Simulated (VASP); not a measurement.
## NiWO4: the band gap up a ladder of functionals

How does the gap of NiWO4 depend on the functional? The levels: LDA, PBEsol, r2SCAN, TB-mBJ, LAK, SCAN, HSE06, PBEsol + SOC and TB-mBJ + SOC. The start is a cell from a database of measured crystal structures.

Method: LDA, spin-polarised from a ferromagnetic start; plane waves and PAW (Ni, W, O), in the first sound run; inputs show where later runs differ, in VASP 6.6.1.

Most raw output is cut from this account.

## (1) The starting structure

Symmetry: P2/c, No. 13, monoclinic system. The conventional cell has a = 4.599 Å, b = 5.661 Å, c = 4.907 Å, α = 90.00°, β = 90.03°, γ = 90.00°. Ni has 6 O at 1.99 to 2.07 Å nearest. Nearest to W lie 6 O at 1.80 to 2.11 Å. Nearest to O lie 2 W at 1.96 to 2.11 Å and 1 Ni at 1.99 Å. Nearest to O lie 1 W at 1.80 Å and 2 Ni at 2.06 to 2.07 Å. Farther neighbours and most contacts between anions are not listed.

## (2) Bands with LDA, k 3×3×3

The mesh alone shows little of the dispersion and can miss band extrema, so KPOINTS_OPT adds a path through the symmetry points after the self-consistent cycle. LDA, the lowest rung, knows the local density alone.

Input file INCAR:

```
SYSTEM = NiWO4
PREC = Accurate
ENCUT = 520
EDIFF = 1E-06
NELM = 100
ISMEAR = 0
SIGMA = 0.02
LREAL = .FALSE.
ALGO = Normal
GGA = CA
NBANDS = 76
ISPIN = 2
MAGMOM = 1 1 0 0 0 0 0 0 0 0 0 0
LASPH = .TRUE.
LMAXMIX = 4
LORBIT = 11
LWAVE = .FALSE.
LCHARG = .FALSE.
KPAR = 2
NCORE = 4
```

Input file POSCAR:

```
NiWO4
1.0
    4.5992000000      0.0000000000      0.0000000000
    0.0000000000      5.6606000000      0.0000000000
   -0.0025691944      0.0000000000      4.9067993274
Ni W O
2 2 8
Direct
    0.5000000000      0.6616000000      0.2500000000
    0.5000000000      0.3384000000      0.7500000000
    0.0000000000      0.1786000000      0.2500000000
    0.0000000000      0.8214000000      0.7500000000
    0.2241000000      0.1105000000      0.9204000000
    0.7759000000      0.1105000000      0.5796000000
    0.7759000000      0.8895000000      0.0796000000
    0.2241000000      0.8895000000      0.4204000000
    0.2644000000      0.3772000000      0.3953000000
    0.7356000000      0.3772000000      0.1047000000
    0.7356000000      0.6228000000      0.6047000000
    0.2644000000      0.6228000000      0.8953000000
```

Input file KPOINTS:

```
Automatic mesh
0
Gamma
3 3 3
0 0 0
```

Input file KPOINTS_OPT:

```
Line mode
12
Line-mode
Reciprocal
  0.00000000   0.00000000   0.00000000 GAMMA
  0.00000000   0.00000000   0.50000000 Y

  0.00000000   0.00000000   0.50000000 Y
 -0.49975475   0.00000000   0.50027917 H

 -0.49975475   0.00000000   0.50027917 H
 -0.50000000   0.00000000   0.50000000 C

 -0.50000000   0.00000000   0.50000000 C
 -0.50000000   0.50000000   0.50000000 E

 -0.50000000   0.50000000   0.50000000 E
 -0.50024525   0.50000000   0.49972083 M1

 -0.50024525   0.50000000   0.49972083 M1
 -0.50000000   0.50000000   0.00000000 A

 -0.50000000   0.50000000   0.00000000 A
 -0.50000000   0.00000000   0.00000000 X

 -0.50000000   0.00000000   0.00000000 X
 -0.50024525   0.00000000   0.49972083 H1

 -0.49975475   0.50000000   0.50027917 M
  0.00000000   0.50000000   0.50000000 D

  0.00000000   0.50000000   0.50000000 D
  0.00000000   0.50000000   0.00000000 Z

  0.00000000   0.00000000   0.50000000 Y
  0.00000000   0.50000000   0.50000000 D
```

The projector-augmented-wave data sets are Ni, W and O (PBE family, release 64).

Started as:

```console
$ mpirun -np 8 vasp_std
```

The job ended after 1.7 min (8 MPI ranks of Intel Xeon 6975P-C (Granite Rapids), shared host; peak memory 2.1 GiB; 13 min of CPU time).

The magnetic state follows from one typed start and may not be the lowest. Experiment finds antiferromagnetic order in this phase (below 62 K, arxiv:1705.11137), so this ferromagnetic run describes another state. Spin-orbit coupling is off here; with elements this heavy it splits and shifts levels by tenths of an eV or more. Direct gaps are counted within one spin. The PAW data sets were made with PBE, though LDA sets exist; this is a small mismatch. At this level the cell is under a tension of 9.2 GPa, so at these settings it is away from equilibrium. The data set W keeps the semicore shell frozen, which is cheaper and a little less accurate.

This step gave:

| Property | Result |
| --- | --- |
| electronic steps | 23 |
| electrons | 80 |
| bands | 76 |
| irreducible k points | 10 |
| symmetry operations | 4 |
| free energy (TOTEN) | -106.9617 eV |
| Fermi energy | 4.100 eV |
| pressure | -9.171 GPa |
| moment of the cell, from the last line of the log | 4.000 μB |
| metallic | no |
| least gap on mesh and path | 0.09780 eV |
| least direct gap on mesh and path | 0.3424 eV |
| valence top at k | -0.5, 0.5, 0 |
| conduction bottom at k | 0, 0, 0 |

Spin up. Electronic bands along the path, in eV, zero at the valence-band top; v1 is the highest filled band, c1 the lowest empty one:

| point | v4 | v3 | v2 | v1 | c1 | c2 | c3 | c4 |
| --- | --- | --- | --- | --- | --- | --- | --- | --- |
| Γ | -1.09 | -1.03 | -0.92 | -0.11 | 2.09 | 2.22 | 2.51 | 2.53 |
| 0.45 of the way | -1.07 | -0.91 | -0.57 | -0.11 | 2.08 | 2.26 | 2.41 | 2.46 |
| Y | -0.87 | -0.87 | -0.20 | -0.20 | 2.09 | 2.09 | 2.41 | 2.41 |
| 0.45 of the way | -0.97 | -0.68 | -0.48 | -0.11 | 1.96 | 2.23 | 2.35 | 2.65 |
| H | -0.62 | -0.62 | -0.34 | -0.34 | 2.20 | 2.20 | 2.51 | 2.52 |
| 0.45 of the way | -0.62 | -0.62 | -0.34 | -0.34 | 2.20 | 2.20 | 2.51 | 2.52 |
| C | -0.62 | -0.62 | -0.34 | -0.34 | 2.20 | 2.20 | 2.52 | 2.52 |
| 0.45 of the way | -0.76 | -0.76 | -0.44 | -0.44 | 2.18 | 2.18 | 2.59 | 2.59 |
| E | -0.88 | -0.88 | -0.68 | -0.68 | 2.15 | 2.15 | 2.72 | 2.72 |
| 0.47 of the way | -0.89 | -0.88 | -0.68 | -0.68 | 2.15 | 2.15 | 2.72 | 2.72 |
| M1 | -0.89 | -0.88 | -0.68 | -0.68 | 2.15 | 2.15 | 2.72 | 2.72 |
| 0.45 of the way | -0.93 | -0.84 | -0.69 | -0.56 | 1.92 | 2.45 | 2.63 | 2.65 |
| A | -0.93 | -0.73 | -0.71 | -0.68 | 2.19 | 2.20 | 2.45 | 2.84 |
| 0.55 of the way | -0.80 | -0.74 | -0.59 | -0.49 | 2.17 | 2.18 | 2.36 | 2.69 |
| X | -0.74 | -0.72 | -0.55 | -0.16 | 2.13 | 2.18 | 2.29 | 2.64 |
| 0.45 of the way | -0.74 | -0.64 | -0.55 | -0.14 | 2.08 | 2.33 | 2.34 | 2.52 |
| H1 | -0.62 | -0.62 | -0.34 | -0.34 | 2.20 | 2.20 | 2.51 | 2.52 |
| jump to M | -0.89 | -0.88 | -0.68 | -0.68 | 2.15 | 2.15 | 2.72 | 2.72 |
| 0.55 of the way | -0.92 | -0.66 | -0.26 | -0.19 | 2.00 | 2.12 | 2.48 | 2.60 |
| D | -0.38 | -0.38 | -0.34 | -0.34 | 2.05 | 2.05 | 2.54 | 2.54 |
| 0.45 of the way | -0.64 | -0.49 | -0.39 | -0.18 | 1.89 | 2.40 | 2.43 | 2.57 |
| Z | -0.80 | -0.64 | -0.53 | -0.05 | 1.74 | 2.42 | 2.63 | 2.66 |
| jump to Y | -0.87 | -0.87 | -0.20 | -0.20 | 2.09 | 2.09 | 2.41 | 2.41 |
| 0.45 of the way | -0.86 | -0.86 | -0.14 | -0.14 | 2.09 | 2.09 | 2.47 | 2.47 |
| D | -0.38 | -0.38 | -0.34 | -0.34 | 2.05 | 2.05 | 2.54 | 2.54 |

Of the projections kept (Ni, W, O), the largest for each band there; the rest of the weight can lie on other orbitals:

| point | v4 | v3 | v2 | v1 | c1 | c2 | c3 | c4 |
| --- | --- | --- | --- | --- | --- | --- | --- | --- |
| Γ | Ni 0.66 | Ni 0.61 | Ni 0.73 | Ni 0.58 | W 0.71 | W 0.71 | W 0.67 | W 0.61 |
| Y | Ni 0.61 | Ni 0.61 | Ni 0.54 | Ni 0.54 | W 0.63 | W 0.63 | W 0.67 | W 0.67 |
| H | Ni 0.55 | Ni 0.55 | Ni 0.57 | Ni 0.57 | W 0.68 | W 0.68 | W 0.64 | W 0.64 |
| C | Ni 0.55 | Ni 0.55 | Ni 0.57 | Ni 0.57 | W 0.68 | W 0.68 | W 0.64 | W 0.64 |
| E | Ni 0.64 | Ni 0.64 | Ni 0.54 | Ni 0.54 | W 0.76 | W 0.76 | W 0.57 | W 0.57 |
| M1 | Ni 0.64 | Ni 0.64 | Ni 0.54 | Ni 0.54 | W 0.76 | W 0.76 | W 0.57 | W 0.57 |

Spin down. The electronic bands at the labelled points (eV, zero at the valence-band top; v1 is the highest filled band, c1 the lowest empty one):

| point | v4 | v3 | v2 | v1 | c1 | c2 | c3 | c4 |
| --- | --- | --- | --- | --- | --- | --- | --- | --- |
| Γ | -0.69 | -0.49 | -0.49 | -0.29 | 0.10 | 0.42 | 0.82 | 1.37 |
| 0.45 of the way | -0.59 | -0.51 | -0.36 | -0.34 | 0.38 | 0.49 | 0.97 | 1.31 |
| Y | -0.55 | -0.55 | -0.28 | -0.28 | 0.68 | 0.68 | 1.16 | 1.16 |
| 0.45 of the way | -0.52 | -0.50 | -0.29 | -0.29 | 0.42 | 0.89 | 0.95 | 1.27 |
| H | -0.46 | -0.46 | -0.26 | -0.25 | 0.51 | 0.51 | 1.11 | 1.11 |
| 0.45 of the way | -0.46 | -0.46 | -0.25 | -0.25 | 0.51 | 0.51 | 1.11 | 1.11 |
| C | -0.46 | -0.46 | -0.25 | -0.25 | 0.51 | 0.51 | 1.11 | 1.11 |
| 0.45 of the way | -0.49 | -0.49 | -0.22 | -0.22 | 0.44 | 0.44 | 0.97 | 0.97 |
| E | -0.48 | -0.48 | -0.20 | -0.20 | 0.45 | 0.45 | 0.69 | 0.69 |
| 0.47 of the way | -0.48 | -0.48 | -0.20 | -0.20 | 0.45 | 0.45 | 0.69 | 0.69 |
| M1 | -0.48 | -0.48 | -0.20 | -0.20 | 0.45 | 0.45 | 0.69 | 0.69 |
| 0.45 of the way | -0.50 | -0.45 | -0.28 | -0.09 | 0.38 | 0.51 | 0.76 | 0.83 |
| A | -0.57 | -0.50 | -0.30 | 0.00 | 0.34 | 0.42 | 0.82 | 0.87 |
| 0.55 of the way | -0.50 | -0.46 | -0.30 | -0.11 | 0.51 | 0.75 | 0.82 | 0.87 |
| X | -0.45 | -0.45 | -0.28 | -0.27 | 0.69 | 0.72 | 0.77 | 1.14 |
| 0.45 of the way | -0.47 | -0.44 | -0.31 | -0.23 | 0.53 | 0.70 | 0.75 | 1.30 |
| H1 | -0.46 | -0.46 | -0.26 | -0.25 | 0.51 | 0.51 | 1.11 | 1.11 |
| jump to M | -0.48 | -0.48 | -0.20 | -0.20 | 0.45 | 0.45 | 0.69 | 0.69 |
| 0.55 of the way | -0.50 | -0.45 | -0.32 | -0.20 | 0.61 | 0.74 | 1.12 | 1.23 |
| D | -0.50 | -0.50 | -0.28 | -0.28 | 1.12 | 1.12 | 1.16 | 1.16 |
| 0.45 of the way | -0.51 | -0.50 | -0.35 | -0.25 | 0.82 | 1.04 | 1.07 | 1.20 |
| Z | -0.56 | -0.48 | -0.32 | -0.24 | 0.71 | 0.72 | 0.98 | 1.17 |
| jump to Y | -0.55 | -0.55 | -0.28 | -0.28 | 0.68 | 0.68 | 1.16 | 1.16 |
| 0.45 of the way | -0.53 | -0.53 | -0.27 | -0.27 | 0.76 | 0.76 | 1.27 | 1.27 |
| D | -0.50 | -0.50 | -0.28 | -0.28 | 1.12 | 1.12 | 1.16 | 1.16 |

Of the projections kept (Ni, W, O), the largest for each band there; the rest of the weight can lie on other orbitals:

| point | v4 | v3 | v2 | v1 | c1 | c2 | c3 | c4 |
| --- | --- | --- | --- | --- | --- | --- | --- | --- |
| Γ | Ni 0.80 | Ni 0.83 | Ni 0.83 | Ni 0.82 | Ni 0.66 | Ni 0.72 | Ni 0.81 | Ni 0.73 |
| Y | Ni 0.91 | Ni 0.91 | Ni 0.81 | Ni 0.81 | Ni 0.79 | Ni 0.79 | Ni 0.64 | Ni 0.64 |
| H | Ni 0.87 | Ni 0.86 | Ni 0.78 | Ni 0.78 | Ni 0.62 | Ni 0.62 | Ni 0.67 | Ni 0.67 |
| C | Ni 0.87 | Ni 0.87 | Ni 0.78 | Ni 0.78 | Ni 0.62 | Ni 0.62 | Ni 0.67 | Ni 0.67 |
| E | Ni 0.89 | Ni 0.89 | Ni 0.80 | Ni 0.80 | Ni 0.64 | Ni 0.64 | Ni 0.72 | Ni 0.72 |
| M1 | Ni 0.89 | Ni 0.89 | Ni 0.80 | Ni 0.80 | Ni 0.64 | Ni 0.64 | Ni 0.72 | Ni 0.72 |

Spin moment in the PAW sphere by atom:

| atom | spin moment in the PAW sphere (μB) |
| --- | --- |
| Ni1 | 1.48 |
| Ni2 | 1.48 |
| W3 | 0.09 |
| W4 | 0.09 |
| O5 | 0.08 |
| O6 | 0.08 |
| O7 | 0.08 |
| O8 | 0.08 |
| O9 | 0.11 |
| O10 | 0.11 |
| O11 | 0.11 |
| O12 | 0.11 |

Force by atom:

| atom | x (eV/Å) | y (eV/Å) | z (eV/Å) | size |
| --- | --- | --- | --- | --- |
| Ni1 | 0.00 | -0.45 | 0.00 | 0.45 |
| Ni2 | 0.00 | 0.45 | 0.00 | 0.45 |
| W3 | 0.00 | -1.07 | 0.00 | 1.07 |
| W4 | 0.00 | 1.07 | 0.00 | 1.07 |
| O5 | -0.51 | 0.07 | 0.55 | 0.75 |
| O6 | 0.51 | 0.07 | -0.55 | 0.75 |
| O7 | 0.51 | -0.07 | -0.55 | 0.75 |
| O8 | -0.51 | -0.07 | 0.55 | 0.75 |
| O9 | 0.44 | 0.48 | 0.53 | 0.84 |
| O10 | -0.44 | 0.48 | -0.53 | 0.84 |
| O11 | -0.44 | -0.48 | -0.53 | 0.84 |
| O12 | 0.44 | -0.48 | 0.53 | 0.84 |

The gap is 0.10 eV, indirect.

## (3) Bands with PBEsol, k 3×3×3

This step: PBEsol, spin-polarised from a ferromagnetic start; plane waves and PAW (Ni, W, O) (VASP 6.6.1).

PBEsol restores the gradient expansion of exchange and is tuned for the cells of solids.

Edit INCAR of step 2 so:

```diff
@@ -9,3 +9,3 @@
 ALGO = Normal
-GGA = CA
+GGA = PS
 NBANDS = 76
```

POSCAR is that of step 2.

KPOINTS is that of step 2.

KPOINTS_OPT is that of step 2.

Started as:

```console
$ mpirun -np 8 vasp_std
```

Run time: 93 s. Hardware: 8 MPI ranks; peak memory 2.1 GiB; 12 min of CPU time.

The PAW data sets were made with PBE, which is usual practice but a small mismatch for other functionals. At this level the cell is under a tension of 3.6 GPa, so at these settings it is away from equilibrium.

This step gave:

- electronic steps: 17
- free energy (TOTEN): -101.4014 eV
- Fermi energy: 4.286 eV
- pressure: -3.573 GPa
- least gap on mesh and path: 0.3044 eV
- least direct gap on mesh and path: 0.5759 eV

Spin up. The electronic bands at the labelled points (eV, zero at the valence-band top; v1 is the highest filled band, c1 the lowest empty one):

| point | v4 | v3 | v2 | v1 | c1 | c2 | c3 | c4 |
| --- | --- | --- | --- | --- | --- | --- | --- | --- |
| Γ | -1.12 | -1.07 | -1.05 | -0.20 | 2.15 | 2.28 | 2.55 | 2.56 |
| 0.45 of the way | -1.12 | -0.95 | -0.66 | -0.19 | 2.14 | 2.31 | 2.46 | 2.49 |
| Y | -0.91 | -0.91 | -0.27 | -0.27 | 2.14 | 2.14 | 2.46 | 2.46 |
| 0.45 of the way | -1.02 | -0.80 | -0.54 | -0.19 | 2.01 | 2.28 | 2.40 | 2.69 |
| H | -0.64 | -0.64 | -0.43 | -0.43 | 2.25 | 2.25 | 2.55 | 2.55 |
| 0.45 of the way | -0.64 | -0.64 | -0.43 | -0.43 | 2.25 | 2.25 | 2.55 | 2.55 |
| C | -0.64 | -0.64 | -0.43 | -0.43 | 2.25 | 2.25 | 2.55 | 2.55 |
| 0.45 of the way | -0.79 | -0.79 | -0.51 | -0.51 | 2.23 | 2.23 | 2.63 | 2.63 |
| E | -1.00 | -1.00 | -0.69 | -0.69 | 2.20 | 2.20 | 2.76 | 2.76 |
| 0.47 of the way | -1.00 | -1.00 | -0.69 | -0.69 | 2.20 | 2.20 | 2.76 | 2.76 |
| M1 | -1.00 | -1.00 | -0.69 | -0.69 | 2.20 | 2.20 | 2.76 | 2.76 |
| 0.45 of the way | -1.05 | -0.82 | -0.71 | -0.63 | 1.97 | 2.50 | 2.68 | 2.69 |
| A | -0.98 | -0.82 | -0.82 | -0.66 | 2.23 | 2.24 | 2.50 | 2.88 |
| 0.55 of the way | -0.84 | -0.79 | -0.67 | -0.57 | 2.21 | 2.22 | 2.42 | 2.74 |
| X | -0.83 | -0.81 | -0.61 | -0.23 | 2.18 | 2.22 | 2.34 | 2.68 |
| 0.45 of the way | -0.78 | -0.72 | -0.62 | -0.22 | 2.13 | 2.37 | 2.39 | 2.58 |
| H1 | -0.64 | -0.64 | -0.43 | -0.43 | 2.25 | 2.25 | 2.55 | 2.55 |
| jump to M | -1.00 | -1.00 | -0.69 | -0.69 | 2.20 | 2.20 | 2.76 | 2.76 |
| 0.55 of the way | -1.01 | -0.72 | -0.34 | -0.26 | 2.05 | 2.17 | 2.54 | 2.65 |
| D | -0.49 | -0.49 | -0.43 | -0.43 | 2.10 | 2.10 | 2.59 | 2.59 |
| 0.45 of the way | -0.74 | -0.59 | -0.47 | -0.26 | 1.94 | 2.46 | 2.48 | 2.62 |
| Z | -0.92 | -0.71 | -0.63 | -0.10 | 1.77 | 2.48 | 2.67 | 2.72 |
| jump to Y | -0.91 | -0.91 | -0.27 | -0.27 | 2.14 | 2.14 | 2.46 | 2.46 |
| 0.45 of the way | -0.97 | -0.97 | -0.22 | -0.22 | 2.14 | 2.14 | 2.52 | 2.52 |
| D | -0.49 | -0.49 | -0.43 | -0.43 | 2.10 | 2.10 | 2.59 | 2.59 |

Of the projections kept (Ni, W, O), the largest for each band there; the rest of the weight can lie on other orbitals:

| point | v4 | v3 | v2 | v1 | c1 | c2 | c3 | c4 |
| --- | --- | --- | --- | --- | --- | --- | --- | --- |
| Γ | Ni 0.67 | O 0.52 | Ni 0.72 | Ni 0.55 | W 0.71 | W 0.71 | W 0.67 | W 0.62 |
| Y | Ni 0.57 | Ni 0.57 | Ni 0.52 | Ni 0.52 | W 0.63 | W 0.63 | W 0.67 | W 0.67 |
| H | Ni 0.52 | Ni 0.52 | Ni 0.54 | Ni 0.54 | W 0.68 | W 0.68 | W 0.64 | W 0.64 |
| C | Ni 0.52 | Ni 0.52 | Ni 0.54 | Ni 0.54 | W 0.68 | W 0.68 | W 0.65 | W 0.65 |
| E | Ni 0.62 | Ni 0.62 | Ni 0.52 | Ni 0.52 | W 0.76 | W 0.76 | W 0.58 | W 0.58 |
| M1 | Ni 0.62 | Ni 0.62 | Ni 0.52 | Ni 0.52 | W 0.76 | W 0.76 | W 0.58 | W 0.58 |

Spin down. Electronic bands along the path, in eV, zero at the valence-band top; v1 is the highest filled band, c1 the lowest empty one:

| point | v4 | v3 | v2 | v1 | c1 | c2 | c3 | c4 |
| --- | --- | --- | --- | --- | --- | --- | --- | --- |
| Γ | -0.71 | -0.52 | -0.48 | -0.32 | 0.30 | 0.67 | 1.11 | 1.64 |
| 0.45 of the way | -0.62 | -0.53 | -0.39 | -0.37 | 0.61 | 0.75 | 1.26 | 1.58 |
| Y | -0.58 | -0.58 | -0.30 | -0.30 | 0.96 | 0.96 | 1.40 | 1.40 |
| 0.45 of the way | -0.55 | -0.53 | -0.31 | -0.30 | 0.65 | 1.15 | 1.23 | 1.52 |
| H | -0.49 | -0.49 | -0.25 | -0.25 | 0.71 | 0.71 | 1.36 | 1.36 |
| 0.45 of the way | -0.49 | -0.49 | -0.25 | -0.25 | 0.71 | 0.71 | 1.36 | 1.36 |
| C | -0.49 | -0.49 | -0.25 | -0.25 | 0.71 | 0.71 | 1.36 | 1.36 |
| 0.45 of the way | -0.52 | -0.52 | -0.22 | -0.22 | 0.66 | 0.66 | 1.22 | 1.22 |
| E | -0.52 | -0.52 | -0.21 | -0.21 | 0.67 | 0.67 | 0.95 | 0.95 |
| 0.47 of the way | -0.52 | -0.52 | -0.21 | -0.21 | 0.67 | 0.67 | 0.95 | 0.95 |
| M1 | -0.52 | -0.52 | -0.21 | -0.21 | 0.67 | 0.67 | 0.95 | 0.95 |
| 0.45 of the way | -0.54 | -0.48 | -0.29 | -0.11 | 0.58 | 0.76 | 1.01 | 1.12 |
| A | -0.60 | -0.53 | -0.34 | 0.00 | 0.58 | 0.64 | 1.10 | 1.15 |
| 0.55 of the way | -0.53 | -0.48 | -0.34 | -0.13 | 0.75 | 0.99 | 1.07 | 1.13 |
| X | -0.49 | -0.49 | -0.30 | -0.29 | 0.92 | 0.98 | 1.03 | 1.37 |
| 0.45 of the way | -0.51 | -0.48 | -0.32 | -0.25 | 0.76 | 0.93 | 1.00 | 1.57 |
| H1 | -0.49 | -0.49 | -0.25 | -0.25 | 0.71 | 0.71 | 1.36 | 1.36 |
| jump to M | -0.52 | -0.52 | -0.21 | -0.21 | 0.67 | 0.67 | 0.95 | 0.95 |
| 0.55 of the way | -0.54 | -0.46 | -0.35 | -0.23 | 0.87 | 0.98 | 1.37 | 1.49 |
| D | -0.54 | -0.54 | -0.31 | -0.31 | 1.39 | 1.39 | 1.43 | 1.43 |
| 0.45 of the way | -0.54 | -0.54 | -0.39 | -0.28 | 1.07 | 1.29 | 1.33 | 1.45 |
| Z | -0.59 | -0.48 | -0.36 | -0.27 | 0.95 | 0.97 | 1.25 | 1.38 |
| jump to Y | -0.58 | -0.58 | -0.30 | -0.30 | 0.96 | 0.96 | 1.40 | 1.40 |
| 0.45 of the way | -0.57 | -0.57 | -0.30 | -0.30 | 1.03 | 1.03 | 1.52 | 1.52 |
| D | -0.54 | -0.54 | -0.31 | -0.31 | 1.39 | 1.39 | 1.43 | 1.43 |

Of the projections kept (Ni, W, O), the largest for each band there; the rest of the weight can lie on other orbitals:

| point | v4 | v3 | v2 | v1 | c1 | c2 | c3 | c4 |
| --- | --- | --- | --- | --- | --- | --- | --- | --- |
| Γ | Ni 0.79 | Ni 0.83 | Ni 0.85 | Ni 0.80 | Ni 0.62 | Ni 0.72 | Ni 0.81 | Ni 0.75 |
| Y | Ni 0.91 | Ni 0.91 | Ni 0.79 | Ni 0.79 | Ni 0.79 | Ni 0.79 | Ni 0.63 | Ni 0.63 |
| H | Ni 0.86 | Ni 0.86 | Ni 0.76 | Ni 0.76 | Ni 0.61 | Ni 0.60 | Ni 0.67 | Ni 0.67 |
| C | Ni 0.86 | Ni 0.86 | Ni 0.77 | Ni 0.77 | Ni 0.60 | Ni 0.60 | Ni 0.67 | Ni 0.67 |
| E | Ni 0.90 | Ni 0.90 | Ni 0.78 | Ni 0.78 | Ni 0.63 | Ni 0.63 | Ni 0.71 | Ni 0.71 |
| M1 | Ni 0.89 | Ni 0.89 | Ni 0.78 | Ni 0.78 | Ni 0.63 | Ni 0.63 | Ni 0.71 | Ni 0.71 |

Spin moment in the PAW sphere by atom:

| atom | spin moment in the PAW sphere (μB) |
| --- | --- |
| Ni1 | 1.52 |
| Ni2 | 1.52 |
| W3 | 0.09 |
| W4 | 0.09 |
| O5 | 0.07 |
| O6 | 0.07 |
| O7 | 0.07 |
| O8 | 0.07 |
| O9 | 0.10 |
| O10 | 0.10 |
| O11 | 0.10 |
| O12 | 0.10 |

Force by atom:

| atom | x (eV/Å) | y (eV/Å) | z (eV/Å) | size |
| --- | --- | --- | --- | --- |
| Ni1 | 0.00 | -0.40 | 0.00 | 0.40 |
| Ni2 | 0.00 | 0.40 | 0.00 | 0.40 |
| W3 | 0.00 | -1.06 | 0.00 | 1.06 |
| W4 | 0.00 | 1.06 | 0.00 | 1.06 |
| O5 | -0.52 | 0.00 | 0.59 | 0.79 |
| O6 | 0.52 | 0.00 | -0.59 | 0.79 |
| O7 | 0.52 | 0.00 | -0.59 | 0.79 |
| O8 | -0.52 | 0.00 | 0.59 | 0.79 |
| O9 | 0.31 | 0.43 | 0.49 | 0.72 |
| O10 | -0.31 | 0.43 | -0.49 | 0.72 |
| O11 | -0.31 | -0.43 | -0.49 | 0.72 |
| O12 | 0.31 | -0.43 | 0.49 | 0.72 |

The gap is 0.30 eV, indirect. Against LDA that is +0.21 eV; the cost is about the same.

(Continued in part 2 of 3.)

[Lines on the potential files, build, host, timing and source positions are cut from VASP's logs without a mark.]

[Logs are printed without paths, hosts, clocks, repeated set-up lines and the standing remarks that a program may print on its own settings, such as how far it seeks lower states.]

[Hosts, paths, dates, database ids (printed as entryN), source tags and the programs' standing remarks are cut or masked in the printed files.]

[A measured line is paired with the nearest computed mode of its activity, which favours agreement.]

[In band tables of VASP the shares of atoms and orbitals are scaled to a sum of 1 inside the atoms' spheres.]
